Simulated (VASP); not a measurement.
# Si (Fd-3m) in VASP: single point with LDA

Aim: the single point of Si with LDA.

Everything below comes from runs of VASP 6.6.1. Logs are shortened: lines on timing, memory, paths and dates and some standing lists are left out, and cuts for length are marked.

## Step 1: The cell of the first run

Symmetry: Fd-3m, No. 227, cubic system. Conventional cell: a = 5.427 Å, b = 5.427 Å, c = 5.427 Å, α = 90.00°, β = 90.00°, γ = 90.00°. Si (site symmetry -43m) has 4 Si at 2.35 Å within 3.1 Å.

## Step 2: Single point, LDA

INCAR

```
SYSTEM = Si
ALGO = Normal ; EDIFF = 1E-6
ENCUT = 500 ; GGA_COMPAT = .FALSE.
ISIF = 2 ; ISMEAR = -1
LASPH = .TRUE. ; LCHARG = .FALSE.
LREAL = .FALSE. ; LWAVE = .FALSE.
NBANDS = 11 ; NELM = 120
PREC = Accurate ; SIGMA = 0.05
```

KPOINTS

```
k-points
0
G
  7 7 7
  0 0 0
```

POSCAR

```
Si
1.0
    0.0000000000      2.7135600000      2.7135600000
    2.7135600000      0.0000000000      2.7135600000
    2.7135600000      2.7135600000      0.0000000000
Si
2
Direct
    0.7500000000      0.7500000000      0.7500000000
    0.5000000000      0.5000000000      0.5000000000
```

Potentials or basis: VASP PAW LDA potentials, release 64 (Si).

Command:

```console
$ cat potpaw_LDA.64/Si/POTCAR > POTCAR
$ mpirun -np 1 vasp_std > vasp.out
```

OUTCAR:

```text
SYSTEM = Si
   EDIFF = 1E-6
   ENCUT = 500
   ISIF = 2
   ISMEAR = -1
   LASPH = .TRUE.
   LREAL = .FALSE.
   NELM = 120
   PREC = Accurate

 ion  position               nearest neighbor table
   1  0.750  0.750  0.750-   2 2.35   2 2.35   2 2.35   2 2.35
   2  0.500  0.500  0.500-   1 2.35   1 2.35   1 2.35   1 2.35

  LATTYP: Found a face centered cubic cell.
 ALAT       =     5.4271200000

  Lattice vectors:

 A1 = (   0.0000000000,   2.7135600000,   2.7135600000)
 A2 = (   2.7135600000,   0.0000000000,   2.7135600000)
 A3 = (   2.7135600000,   2.7135600000,   0.0000000000)

Analysis of symmetry for initial positions (statically):
=====================================================================
 Subroutine PRICEL returns:
 Original cell was already a primitive cell.

 Routine SETGRP: Setting up the symmetry group for a
 face centered cubic supercell.

 Subroutine GETGRP returns: Found 48 space group operations
 (whereof 24 operations were pure point group operations)
 out of a pool of 48 trial point group operations.

The static configuration has the point symmetry T_d .
 The point group associated with its full space group is O_h .

Analysis of symmetry for dynamics (positions and initial velocities):
=====================================================================
 Subroutine PRICEL returns:
 Original cell was already a primitive cell.

 Routine SETGRP: Setting up the symmetry group for a
 face centered cubic supercell.

 Subroutine GETGRP returns: Found 48 space group operations
 (whereof 24 operations were pure point group operations)
 out of a pool of 48 trial point group operations.

The dynamic configuration has the point symmetry T_d .
 The point group associated with its full space group is O_h .

 Subroutine INISYM returns: Found 48 space group operations
 (whereof 24 operations are pure point group operations),
 and found     1 'primitive' translations

----------------------------------------------------------------------------------------

                                     Primitive cell

  volume of cell :      39.9621

  direct lattice vectors                    reciprocal lattice vectors
     0.000000000  2.713560000  2.713560000    -0.184259792  0.184259792  0.184259792
     2.713560000  0.000000000  2.713560000     0.184259792 -0.184259792  0.184259792
     2.713560000  2.713560000  0.000000000     0.184259792  0.184259792 -0.184259792

  length of vectors
     3.837553354  3.837553354  3.837553354     0.319147321  0.319147321  0.319147321

  position of ions in fractional coordinates (direct lattice)
     0.750000000  0.750000000  0.750000000
     0.500000000  0.500000000  0.500000000

  ion indices of the primitive-cell ions
   primitive index   ion index
                 1           1
                 2           2

----------------------------------------------------------------------------------------

 KPOINTS: k-points

Automatic generation of k-mesh.
 Grid dimensions read from file:
 generate k-points for:    7    7    7

 Generating k-lattice:

  Cartesian coordinates                     Fractional coordinates (reciprocal lattice)
    -0.026322827  0.026322827  0.026322827     0.142857143  0.000000000  0.000000000
     0.026322827 -0.026322827  0.026322827     0.000000000  0.142857143  0.000000000
     0.026322827  0.026322827 -0.026322827     0.000000000  0.000000000  0.142857143

  Length of vectors
     0.045592474  0.045592474  0.045592474

  Shift w.r.t. Gamma in fractional coordinates (k-lattice)
     0.000000000  0.000000000  0.000000000

 Subroutine IBZKPT returns following result:
 ===========================================

 Found     20 irreducible k-points:

 Following reciprocal coordinates:
            Coordinates               Weight
  0.000000  0.000000  0.000000      1.000000
  0.142857  0.000000  0.000000      8.000000
  0.285714  0.000000  0.000000      8.000000
  0.428571  0.000000  0.000000      8.000000
  0.142857  0.142857  0.000000      6.000000
  0.285714  0.142857  0.000000     24.000000
[... 12 lines left out ...]
 -0.428571  0.428571  0.142857     24.000000
 -0.285714  0.428571  0.142857     24.000000
   k-points           NKPTS =     20   k-points in BZ     NKDIM =     20   number of bands    NBANDS=     11
   number of dos      NEDOS =    301   number of ions     NIONS =      2
   total plane-waves  NPLWV =  21952
   dimension x,y,z NGX =    28 NGY =   28 NGZ =   28
   dimension x,y,z NGXF=    56 NGYF=   56 NGZF=   56
   ions per type =               2
   NGX,Y,Z   is equivalent  to a cutoff of  12.13, 12.13, 12.13 a.u.
   NGXF,Y,Z  is equivalent  to a cutoff of  24.26, 24.26, 24.26 a.u.
 SYSTEM =  Si
   PREC   = accura    normal or accurate (medium, high low for compatibility)
   ISTART =      0    job   : 0-new  1-cont  2-samecut
   ICHARG =      2    charge: 1-file 2-atom 10-const
   ISPIN  =      1    spin polarized calculation?
   LNONCOLLINEAR =      F non collinear calculations
   LSORBIT =      F    spin-orbit coupling
   LASPH  =      T    aspherical Exc in radial PAW
   ENCUT  =  500.0 eV  36.75 Ry    6.06 a.u.   7.00  7.00  7.00*2*pi/ulx,y,z
   NELM   =    120;   NELMIN=  2; NELMDL= -5     # of ELM steps
   EDIFF  = 0.1E-05   stopping-criterion for ELM
   LREAL  =      F    real-space projection
   EDIFFG = 0.1E-04   stopping-criterion for IOM
   NSW    =      0    number of steps for IOM
   IBRION =     -1    ionic relax: 0-MD 1-quasi-New 2-CG
   NFREE  =      0    steps in history (QN), initial steepest desc. (CG)
   ISIF   =      2    stress and relaxation
   ISYM   =      2    0-nonsym 1-usesym 2-fastsym
   POTIM  = 0.5000    time-step for ionic-motion
   TEBEG  =    0.0;   TEEND  =   0.0 temperature during run
   PSTRESS=    0.0 pullay stress
   NELECT =       8.0000    total number of electrons
   NUPDOWN=      -1.0000    fix difference up-down
   EMIN   =  10.00;   EMAX   =-10.00  energy-range for DOS
   EFERMI =   0.00;   METHOD = LEGACY
   ISMEAR =    -1;   SIGMA  =   0.05  broadening in eV -4-tet -1-fermi 0-gaus
   EFERMI_NEDOS =   21; number of points for ismear=-14 and -15
   IALGO  =     38    algorithm
   IMIX   =      4    mixing-type and parameters
     AMIX     =   0.40;   BMIX     =  1.00
     AMIX_MAG =   1.60;   BMIX_MAG =  1.00
  volume/ion in A,a.u.               =      19.98       134.84
  Fermi-wavevector in a.u.,A,eV,Ry     =   0.957684  1.809760 12.478691  0.917158
  Thomas-Fermi vector in A             =   2.086724
   LORBIT       =      0    0 simple, 1 ext, 2 COOP (PROOUT), +10 PAW based schemes
   GGA     = CA    functional components
   LHFCALC =     F    Hartree Fock is set to
   AEXX    =    0.0000 exact exchange contribution
   IVDW    =     0    specifies the selected vdW correction
   LEPSILON=     F    determine dielectric tensor
   LRPA    =     F    only Hartree local field effects (RPA)
 non-spin polarized calculation
  energy-cutoff  :      500.00
  volume of cell :       39.96
 maximum number of plane-waves:      1024
   NGX = 13   NGY = 13   NGZ = 13

 number of electron       8.0000001 magnetization

 Free energy of the ion-electron system (eV)
  ---------------------------------------------------
  ext. energy  EPLUGINS =         0.00000000
  ---------------------------------------------------
  free energy    TOTEN  =       -11.90745188 eV

  energy without entropy =      -11.90731621  energy(sigma->0) =      -11.90738405

 E-fermi :   6.0080     XC(G=0):  -9.6119

 val. band max:        5.7936889864   @ k =   0.0000   0.0000   0.0000
 cond. band min:       6.2572203385   @ k =   0.4286   0.4286   0.0000
 fundamental gap:      0.4635313522
 Fermi energy:         6.0079549368

 k-point     1 :       0.0000    0.0000    0.0000
  band No.  band energies     occupation
      1      -6.1781      2.00000
      2       5.7937      1.97284
      3       5.7937      1.97284
      4       5.7937      1.97284
      5       8.3169      0.00000
      6       8.3169      0.00000
      7       8.3169      0.00000
      8       9.0252      0.00000
      9      13.4766      0.00000
     10      13.5204      0.00000
     11      13.5204      0.00000

 k-point     2 :       0.1429    0.0000    0.0000
  band No.  band energies     occupation
      1      -5.9114      2.00000
      2       3.8463      2.00000
      3       5.4350      1.99998
      4       5.4350      1.99998
      5       8.1544      0.00000
      6       8.8389      0.00000
      7       8.8389      0.00000
      8      10.7053      0.00000
      9      12.9339      0.00000
     10      12.9339      0.00000
     11      14.4600      0.00000

 k-point     3 :       0.2857    0.0000    0.0000
  band No.  band energies     occupation
      1      -5.1422      2.00000
      2       1.2190      2.00000
      3       4.9200      2.00000
      4       4.9200      2.00000
      5       7.6006      0.00000
      6       9.2845      0.00000
      7       9.2845      0.00000
      8      13.1036      0.00000
      9      13.2135      0.00000
     10      13.2135      0.00000
     11      14.4856      0.00000

 k-point     4 :       0.4286    0.0000    0.0000
  band No.  band energies     occupation
      1      -4.0937      2.00000
      2      -0.8217      2.00000
      3       4.6328      2.00000
      4       4.6328      2.00000
      5       7.2710      0.00000
      6       9.1242      0.00000
      7       9.1242      0.00000
      8      13.3730      0.00000
      9      15.2325      0.00000
     10      15.2325      0.00000
     11      16.1747      0.00000

 k-point     5 :       0.1429    0.1429    0.0000
  band No.  band energies     occupation
      1      -5.8212      2.00000
      2       4.1507      2.00000
      3       4.8149      2.00000
      4       4.8149      2.00000
      5       7.6050      0.00000
      6       9.7246      0.00000
      7       9.7246      0.00000
      8      10.1181      0.00000
      9      12.1919      0.00000
     10      13.9153      0.00000
     11      14.8804      0.00000
[... 155 lines left out ...]
 k-point    17 :       0.4286    0.2857    0.1429
  band No.  band energies     occupation
      1      -4.4571      2.00000
      2       0.8886      2.00000
      3       2.6484      2.00000
      4       3.9947      2.00000
      5       8.3021      0.00000
      6       9.5365      0.00000
      7       9.8682      0.00000
      8      11.8779      0.00000
      9      13.9861      0.00000
     10      16.6223      0.00000
     11      17.1216      0.00000

 k-point    18 :      -0.4286    0.2857    0.1429
  band No.  band energies     occupation
      1      -3.4079      2.00000
      2      -0.6518      2.00000
      3       2.0735      2.00000
      4       3.4505      2.00000
      5       8.7793      0.00000
      6       9.1999      0.00000
      7      11.1841      0.00000
      8      12.3271      0.00000
      9      14.0406      0.00000
     10      15.7081      0.00000
     11      17.8598      0.00000

 k-point    19 :      -0.4286    0.4286    0.1429
  band No.  band energies     occupation
      1      -2.8682      2.00000
      2      -0.9561      2.00000
      3       2.1624      2.00000
      4       2.5786      2.00000
      5       7.9172      0.00000
      6       8.2771      0.00000
      7      11.8766      0.00000
      8      14.3817      0.00000
      9      14.8640      0.00000
     10      16.7829      0.00000
     11      18.1789      0.00000

 k-point    20 :      -0.2857    0.4286    0.1429
  band No.  band energies     occupation
      1      -2.4255      2.00000
      2      -1.3554      2.00000
      3       1.5098      2.00000
      4       2.6709      2.00000
      5       8.4428      0.00000
      6      10.5441      0.00000
      7      11.3757      0.00000
      8      11.5038      0.00000
      9      14.7926      0.00000
     10      15.9674      0.00000
     11      18.8951      0.00000

------------------------ aborting loop because EDIFF is reached ----------------------------------------

  FORCE on cell =-STRESS in cart. coord.  units (eV):
  Direction    XX          YY          ZZ          XY          YZ          ZX
  --------------------------------------------------------------------------------------
  -------------------------------------------------------------------------------------
  Total       -0.3106400     -0.3106400     -0.3106400     -0.0000000     -0.0000000      0.0000000
  in kB      -12.4543111    -12.4543111    -12.4543111     -0.0000000     -0.0000000      0.0000000
  external PRESSURE =     -12.4543111 kB  Pullay stress =       0.0000000 kB

 VOLUME and BASIS-vectors are now :
 -----------------------------------------------------------------------------
  energy-cutoff  :      500.00
  volume of cell :       39.96
      direct lattice vectors                 reciprocal lattice vectors
     0.000000000  2.713560000  2.713560000    -0.184259792  0.184259792  0.184259792
     2.713560000  0.000000000  2.713560000     0.184259792 -0.184259792  0.184259792
     2.713560000  2.713560000  0.000000000     0.184259792  0.184259792 -0.184259792

 POSITION                                       TOTAL-FORCE (eV/Angst)
 -----------------------------------------------------------------------------------
      4.07034      4.07034      4.07034        -0.000000     -0.000000     -0.000000
      2.71356      2.71356      2.71356         0.000000      0.000000      0.000000
 -----------------------------------------------------------------------------------
    total drift:                                0.000000      0.000000     -0.000000

  FREE ENERGIE OF THE ION-ELECTRON SYSTEM (eV)
  ---------------------------------------------------
  free  energy   TOTEN  =       -11.9074518810 eV

  energy  without entropy=      -11.9073162099  energy(sigma->0) =      -11.90738405
```

Wall time 12 s (1 thread of AMD EPYC 7R43 (Zen 3), shared host); peak memory 0.09 GiB.

What came out:

```
Free energy            : -11.9075 eV
Pressure               : -1.2 GPa
Band gap on the k mesh : 0.46 eV, indirect (least direct gap 2.52 eV)
```

Levels at points of the mesh, in eV from the valence-band top:
```
           k point  band 1  band 2  band 3  band 4  band 5  band 6  band 7  band 8
(0.00, 0.00, 0.00)  -11.97    0.00    0.00    0.00    2.52    2.52    2.52    3.23
```

A k mesh can miss the band edges. A hybrid or GW would open this gap; LDA tends to underestimate it.
